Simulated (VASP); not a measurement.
Wanted: the native input for a VASP 6.6.1 run.

```
Task                   : single point
Functional             : PBEsol
Potentials or basis    : VASP PAW PBE potentials, release 64 (Sr_sv, As, Pt)
Cutoff                 : 520 eV
k mesh                 : 7 × 7 × 3
Occupations            : fermi-dirac, width 0.2 eV
Spin                   : no spin polarisation
Dipole correction      : no
Further INCAR settings : ALGO = Normal; EDIFF = 1e-06; NBANDS = 34
```

The structure of SrAsPt lies in POSCAR:

```
SrAsPt
1.0
    4.1853392056      0.0000000000      0.0000000000
   -2.0926695979      3.6246100794      0.0000000000
    0.0000000000      0.0000000000      8.9098480458
Sr As Pt
2 2 2
Direct
    0.0000000000      0.0000000000      0.5000000000
    0.0000000000      0.0000000000      0.0000000000
    0.3333333333      0.6666666667      0.7500000000
    0.6666666667      0.3333333333      0.2500000000
    0.3333333333      0.6666666667      0.2500000000
    0.6666666667      0.3333333333      0.7500000000
```

The cell is a database's computed one.

One way to write it, as run:

INCAR

```
PREC = Accurate
ENCUT = 520
EDIFF = 1E-6
ISMEAR = -1
SIGMA = 0.2
LREAL = F
LASPH = T
NELM = 100
ALGO = Normal
ISIF = 2
LWAVE = F
LCHARG = T
GGA = PS
LELF = T
LVHAR = T
NBANDS = 34
```

KPOINTS

```
Automatic mesh
0
Gamma
  7 7 3
```

Potentials or basis: VASP PAW PBE potentials, release 64 (Sr_sv, As, Pt).

Launch:

```bash
$ cat potpaw_PBE.64/Sr_sv/POTCAR potpaw_PBE.64/As/POTCAR potpaw_PBE.64/Pt/POTCAR > POTCAR
$ mpirun -np 1 vasp_std > vasp.out
```

It gave:

* Pressure: 3.3 GPa
* Band gap on the k mesh: none (metal or under the smearing width)

Caveat: the PAW data sets were made with another functional, which shifts forces and pressure a little.

It took 76 s on 1 thread of Intel(R) Xeon(R) Platinum 8488C (Sapphire Rapids) (shared host), peak memory 0.28 GiB.
